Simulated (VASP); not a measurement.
# YAu (P4/mmm) in VASP: notebook

The runs below take YAu through single point, with PBEsol.

All numbers are computed with VASP 6.6.1; they aren't measurements. Logs are shortened: lines on timing, memory, paths and dates and some standing lists are left out, and cuts for length are marked.

### Step 1. The cell of the first run

The structure is tetragonal, space group P4/mmm (No. 123). Conventional cell: a = 4.109 Å, b = 4.109 Å, c = 2.671 Å, α = 90.00°, β = 90.00°, γ = 90.00°. Within 3.5 Å of Y (site symmetry 4/mmm) lie 2 Y at 2.67 Å and 8 Au at 3.20 Å. Au (site symmetry 4/mmm) has 2 Au at 2.67 Å and 8 Y at 3.20 Å within 3.5 Å.

### Step 2. Single point, PBEsol

Input file INCAR:

```
SYSTEM = YAu
PREC = Accurate ; ENCUT = 520
EDIFF = 1E-6 ; ISMEAR = 0
SIGMA = 0.15 ; LREAL = .False.
LASPH = .True. ; NELM = 80
ALGO = Fast ; ISIF = 2
LWAVE = .False. ; LCHARG = .False.
GGA = PS ; NBANDS = 18
```

Input file KPOINTS:

```
regular mesh
0
Gamma
  16 16 16
  0 0 0
```

Input file POSCAR:

```
YAu
1.0
    4.1085653811      0.0000000000      0.0000000000
    0.0000000000      4.1085653811      0.0000000000
    0.0000000000      0.0000000000      2.6705674977
Y Au
1 1
Direct
    0.5000000000      0.5000000000      0.5000000000
    0.0000000000      0.0000000000      0.0000000000
```

Potentials or basis: VASP PAW PBE potentials, release 64 (Y_sv, Au).

Run with:

```console
$ cat potpaw_PBE.64/Y_sv/POTCAR potpaw_PBE.64/Au/POTCAR > POTCAR
$ mpirun -np 1 vasp_std > vasp.out
```

OUTCAR:

```text
SYSTEM = YAu
   PREC = Accurate
   ENCUT = 520
   EDIFF = 1E-6
   ISMEAR = 0
   LREAL = .False.
   LASPH = .True.
   NELM = 80
   ISIF = 2
   GGA = PS

 ion  position               nearest neighbor table
   1  0.500  0.500  0.500-   2 3.20   2 3.20   2 3.20   2 3.20   2 3.20   2 3.20   2 3.20   2 3.20

   2  0.000  0.000  0.000-   1 3.20   1 3.20   1 3.20   1 3.20   1 3.20   1 3.20   1 3.20   1 3.20

  LATTYP: Found a simple tetragonal cell.
 ALAT       =     4.1085653811
 C/A-ratio  =     0.6500000000

  Lattice vectors:

 A1 = (   4.1085653811,   0.0000000000,   0.0000000000)
 A2 = (   0.0000000000,   4.1085653811,   0.0000000000)
 A3 = (   0.0000000000,   0.0000000000,   2.6705674977)

Analysis of symmetry for initial positions (statically):
=====================================================================
 Subroutine PRICEL returns:
 Original cell was already a primitive cell.

 Routine SETGRP: Setting up the symmetry group for a
 simple tetragonal supercell.

 Subroutine GETGRP returns: Found 16 space group operations
 (whereof 16 operations were pure point group operations)
 out of a pool of 16 trial point group operations.

The static configuration has the point symmetry D_4h.

Analysis of symmetry for dynamics (positions and initial velocities):
=====================================================================
 Subroutine PRICEL returns:
 Original cell was already a primitive cell.

 Routine SETGRP: Setting up the symmetry group for a
 simple tetragonal supercell.

 Subroutine GETGRP returns: Found 16 space group operations
 (whereof 16 operations were pure point group operations)
 out of a pool of 16 trial point group operations.

The dynamic configuration has the point symmetry D_4h.

 Subroutine INISYM returns: Found 16 space group operations
 (whereof 16 operations are pure point group operations),
 and found     1 'primitive' translations

----------------------------------------------------------------------------------------

                                     Primitive cell

  volume of cell :      45.0800

  direct lattice vectors                    reciprocal lattice vectors
     4.108565381  0.000000000  0.000000000     0.243393960  0.000000000  0.000000000
     0.000000000  4.108565381  0.000000000     0.000000000  0.243393960  0.000000000
     0.000000000  0.000000000  2.670567498     0.000000000  0.000000000  0.374452247

  length of vectors
     4.108565381  4.108565381  2.670567498     0.243393960  0.243393960  0.374452247

  position of ions in fractional coordinates (direct lattice)
     0.500000000  0.500000000  0.500000000
     0.000000000  0.000000000  0.000000000

  ion indices of the primitive-cell ions
   primitive index   ion index
                 1           1
                 2           2

----------------------------------------------------------------------------------------

 KPOINTS: regular mesh

Automatic generation of k-mesh.
 Grid dimensions read from file:
 generate k-points for:   16   16   16

 Generating k-lattice:

  Cartesian coordinates                     Fractional coordinates (reciprocal lattice)
     0.015212123  0.000000000  0.000000000     0.062500000  0.000000000  0.000000000
     0.000000000  0.015212123  0.000000000     0.000000000  0.062500000  0.000000000
     0.000000000  0.000000000  0.023403265     0.000000000  0.000000000  0.062500000

  Length of vectors
     0.015212123  0.015212123  0.023403265

  Shift w.r.t. Gamma in fractional coordinates (k-lattice)
     0.000000000  0.000000000  0.000000000

 Subroutine IBZKPT returns following result:
 ===========================================

 Found    405 irreducible k-points:

 Following reciprocal coordinates:
            Coordinates               Weight
  0.000000  0.000000  0.000000      1.000000
  0.062500  0.000000  0.000000      4.000000
  0.125000  0.000000  0.000000      4.000000
  0.187500  0.000000  0.000000      4.000000
  0.250000  0.000000  0.000000      4.000000
  0.312500  0.000000  0.000000      4.000000
[... 16 lines left out ...]
  0.437500  0.125000  0.000000      8.000000
  0.500000  0.125000  0.000000      4.000000
 [... further k-points ...]
   k-points           NKPTS =    405   k-points in BZ     NKDIM =    405   number of bands    NBANDS=     18
   number of dos      NEDOS =    301   number of ions     NIONS =      2
   total plane-waves  NPLWV =  20480
   dimension x,y,z NGX =    32 NGY =   32 NGZ =   20
   dimension x,y,z NGXF=    64 NGYF=   64 NGZF=   40
   ions per type =               1   1
   NGX,Y,Z   is equivalent  to a cutoff of  12.95, 12.95, 12.45 a.u.
   NGXF,Y,Z  is equivalent  to a cutoff of  25.90, 25.90, 24.90 a.u.
 SYSTEM =  YAu
   PREC   = accura    normal or accurate (medium, high low for compatibility)
   ISTART =      0    job   : 0-new  1-cont  2-samecut
   ICHARG =      2    charge: 1-file 2-atom 10-const
   ISPIN  =      1    spin polarized calculation?
   LNONCOLLINEAR =      F non collinear calculations
   LSORBIT =      F    spin-orbit coupling
   LASPH  =      T    aspherical Exc in radial PAW
   ENCUT  =  520.0 eV  38.22 Ry    6.18 a.u.   7.64  7.64  4.97*2*pi/ulx,y,z
   NELM   =     80;   NELMIN=  2; NELMDL= -5     # of ELM steps
   EDIFF  = 0.1E-05   stopping-criterion for ELM
   LREAL  =      F    real-space projection
   EDIFFG = 0.1E-04   stopping-criterion for IOM
   NSW    =      0    number of steps for IOM
   IBRION =     -1    ionic relax: 0-MD 1-quasi-New 2-CG
   NFREE  =      0    steps in history (QN), initial steepest desc. (CG)
   ISIF   =      2    stress and relaxation
   ISYM   =      2    0-nonsym 1-usesym 2-fastsym
   POTIM  = 0.5000    time-step for ionic-motion
   TEBEG  =    0.0;   TEEND  =   0.0 temperature during run
   PSTRESS=    0.0 pullay stress
   NELECT =      22.0000    total number of electrons
   NUPDOWN=      -1.0000    fix difference up-down
   EMIN   =  10.00;   EMAX   =-10.00  energy-range for DOS
   EFERMI =   0.00;   METHOD = LEGACY
   ISMEAR =     0;   SIGMA  =   0.15  broadening in eV -4-tet -1-fermi 0-gaus
   EFERMI_NEDOS =   21; number of points for ismear=-14 and -15
   IALGO  =     68    algorithm
   IMIX   =      4    mixing-type and parameters
     AMIX     =   0.40;   BMIX     =  1.00
     AMIX_MAG =   1.60;   BMIX_MAG =  1.00
  volume/ion in A,a.u.               =      22.54       152.11
  Fermi-wavevector in a.u.,A,eV,Ry     =   1.288905  2.435678 22.603050  1.661277
  Thomas-Fermi vector in A             =   2.420831
   LORBIT       =      0    0 simple, 1 ext, 2 COOP (PROOUT), +10 PAW based schemes
   GGA     = PS    functional components
   LHFCALC =     F    Hartree Fock is set to
   AEXX    =    0.0000 exact exchange contribution
   IVDW    =     0    specifies the selected vdW correction
   LEPSILON=     F    determine dielectric tensor
   LRPA    =     F    only Hartree local field effects (RPA)
 non-spin polarized calculation
 RMM-DIIS sequential band-by-band and
 Gauss-broadening in eV      SIGMA  =   0.15
  energy-cutoff  :      520.00
  volume of cell :       45.08
 maximum number of plane-waves:      1250
 NGX is ok and might be reduce to    32
   NGX = 15   NGY = 15   NGZ =  9

 number of electron      22.0000000 magnetization

 Free energy of the ion-electron system (eV)
  ---------------------------------------------------
  ext. energy  EPLUGINS =         0.00000000
  ---------------------------------------------------
  free energy    TOTEN  =       -11.31957610 eV

  energy without entropy =      -11.30064792  energy(sigma->0) =      -11.31011201

 E-fermi :   5.7814     XC(G=0): -11.1526

 val. band max:        5.7781461235   @ k =   0.3125   0.3125   0.1250
 cond. band min:       5.7828682579   @ k =   0.5000   0.5000   0.5000
 fundamental gap:      0.0047221344
 Fermi energy:         5.7813763647

 k-point     1 :       0.0000    0.0000    0.0000
  band No.  band energies     occupation
      1     -36.8664      2.00000
      2     -16.7978      2.00000
      3     -16.7978      2.00000
      4     -15.2800      2.00000
      5      -1.9298      2.00000
      6      -0.2406      2.00000
[... 10 lines left out ...]
     17      12.7787      0.00000
     18      13.8489      0.00000

 k-point     2 :       0.0625    0.0000    0.0000
  band No.  band energies     occupation
      1     -36.8663      2.00000
      2     -16.8024      2.00000
      3     -16.7979      2.00000
      4     -15.2800      2.00000
      5      -1.9002      2.00000
      6      -0.2202      2.00000
[... 10 lines left out ...]
     17      12.7744      0.00000
     18      14.0667      0.00000

 k-point     3 :       0.1250    0.0000    0.0000
  band No.  band energies     occupation
      1     -36.8657      2.00000
      2     -16.8152      2.00000
      3     -16.7980      2.00000
      4     -15.2797      2.00000
      5      -1.8166      2.00000
      6      -0.1559      2.00000
[... 10 lines left out ...]
     17      12.7623      0.00000
     18      14.5571      0.00000

 k-point     4 :       0.1875    0.0000    0.0000
  band No.  band energies     occupation
      1     -36.8650      2.00000
      2     -16.8344      2.00000
      3     -16.7982      2.00000
      4     -15.2794      2.00000
      5      -1.6949      2.00000
      6      -0.0398      2.00000
[... 375 lines left out ...]
      4     -15.2776      2.00000
      5      -1.3430      2.00000
      6       0.6305      2.00000
[... 10 lines left out ...]
     17      12.9900      0.00000
     18      14.5937      0.00000

 k-point    23 :       0.4375    0.1250    0.0000
  band No.  band energies     occupation
      1     -36.8613      2.00000
      2     -16.9064      2.00000
      3     -16.8120      2.00000
      4     -15.2773      2.00000
      5      -1.2963      2.00000
      6       0.7876      2.00000
[... 10 lines left out ...]
     17      13.1301      0.00000
     18      14.6415      0.00000

 k-point    24 :       0.5000    0.1250    0.0000
  band No.  band energies     occupation
      1     -36.8612      2.00000
      2     -16.9106      2.00000
      3     -16.8119      2.00000
      4     -15.2773      2.00000
      5      -1.2808      2.00000
      6       0.8497      2.00000
[... 10 lines left out ...]
     17      13.1319      0.00000
     18      14.7215      0.00000

 [... further k-points ...]
[... 5 lines left out ...]
  --------------------------------------------------------------------------------------
  -------------------------------------------------------------------------------------
  Total       -3.1194483     -3.1194483      7.1123278      0.0000000      0.0000000      0.0000000
  in kB     -110.8675392   -110.8675392    252.7774814      0.0000000      0.0000000      0.0000000
  external PRESSURE =      10.3474676 kB  Pullay stress =       0.0000000 kB

 VOLUME and BASIS-vectors are now :
 -----------------------------------------------------------------------------
  energy-cutoff  :      520.00
  volume of cell :       45.08
      direct lattice vectors                 reciprocal lattice vectors
     4.108565381  0.000000000  0.000000000     0.243393960  0.000000000  0.000000000
     0.000000000  4.108565381  0.000000000     0.000000000  0.243393960  0.000000000
     0.000000000  0.000000000  2.670567498     0.000000000  0.000000000  0.374452247

 POSITION                                       TOTAL-FORCE (eV/Angst)
 -----------------------------------------------------------------------------------
      2.05428      2.05428      1.33528         0.000000      0.000000      0.000000
      0.00000      0.00000      0.00000         0.000000      0.000000      0.000000
 -----------------------------------------------------------------------------------
    total drift:                                0.000000     -0.000000     -0.000000

  FREE ENERGIE OF THE ION-ELECTRON SYSTEM (eV)
  ---------------------------------------------------
  free  energy   TOTEN  =       -11.3195760961 eV

  energy  without entropy=      -11.3006479234  energy(sigma->0) =      -11.31011201
```

It took 2.6 min on 1 thread of Intel Xeon 6975P-C (Granite Rapids), shared host; peak memory 0.48 GiB.

What came out:

| Item | Value |
| --- | --- |
| Free energy | -11.3196 eV |
| Pressure | 1.0 GPa |
| Band gap on the k mesh | zero (bands 11 and 12 overlap by 2.93 eV) |

Caveat: the stress differs along the axes, from -11 to 25 GPa; the PAW data sets were made with another functional, which shifts forces and pressure a little; spin-orbit coupling is left out, which moves the levels of the heavy elements.

### Step 3. Single point, PBEsol

Input file INCAR:

```
SYSTEM = YAu
PREC = Accurate ; ENCUT = 520
EDIFF = 1E-6 ; ISMEAR = 0
SIGMA = 0.15 ; LREAL = .FALSE.
LASPH = .TRUE. ; NELM = 100
ALGO = Fast ; ISIF = 2
LWAVE = .FALSE. ; LCHARG = .FALSE.
GGA = PS ; NBANDS = 18
```

Input file KPOINTS:

```
regular mesh
0
G
  16 16 16
  0 0 0
```

Input file POSCAR:

```
YAu
1.0
    3.1090728740      0.0000000000      0.0000000000
    0.0000000000      3.1090728740      0.0000000000
    0.0000000000      0.0000000000      4.6636093110
Y Au
1 1
Direct
    0.5000000000      0.5000000000      0.5000000000
    0.0000000000      0.0000000000      0.0000000000
```

Potentials or basis: VASP PAW PBE potentials, release 64 (Y_sv, Au).

Run with:

```console
$ cat potpaw_PBE.64/Y_sv/POTCAR potpaw_PBE.64/Au/POTCAR > POTCAR
$ mpirun -np 1 vasp_std > vasp.out
```

Wall time 2.8 min (1 thread of Intel Xeon 6975P-C (Granite Rapids), shared host); peak memory 0.48 GiB.

The run converged. Its results:

```
Free energy            : -11.8533 eV
Pressure               : -3.8 GPa
Band gap on the k mesh : zero (bands 11 and 12 overlap by 2.94 eV)
```

Stress tensor (GPa, compression positive):
```
  1.36   0.00   0.00
  0.00   1.36   0.00
  0.00   0.00 -14.22
```

Levels at points of the mesh, in eV from the Fermi level:
```tsv
k point	band 8	band 9	band 10	band 11	band 12	band 13	band 14	band 15
(0.00, 0.00, 0.00)	-3.83	-3.83	-3.13	-0.22	0.12	1.45	4.99	4.99
(0.50, 0.00, 0.00)	-3.86	-3.61	-2.36	-0.95	-0.91	0.27	3.05	4.86
(0.50, 0.50, 0.00)	-5.04	-2.42	-0.82	2.03	2.03	2.79	2.79	3.95
(0.00, 0.00, 0.50)	-3.80	-3.71	-3.71	-3.12	-0.53	1.50	3.76	3.76
(0.50, 0.00, 0.50)	-3.95	-3.73	-1.45	-0.21	0.25	0.86	3.64	4.34
(0.50, 0.50, 0.50)	-3.85	-2.42	-2.23	-0.75	-0.75	2.20	3.80	7.72
```

Caveat: the stress differs along the axes, from -14 to 1 GPa; the PAW data sets were made with another functional, which shifts forces and pressure a little; spin-orbit coupling is left out, which moves the levels of the heavy elements.
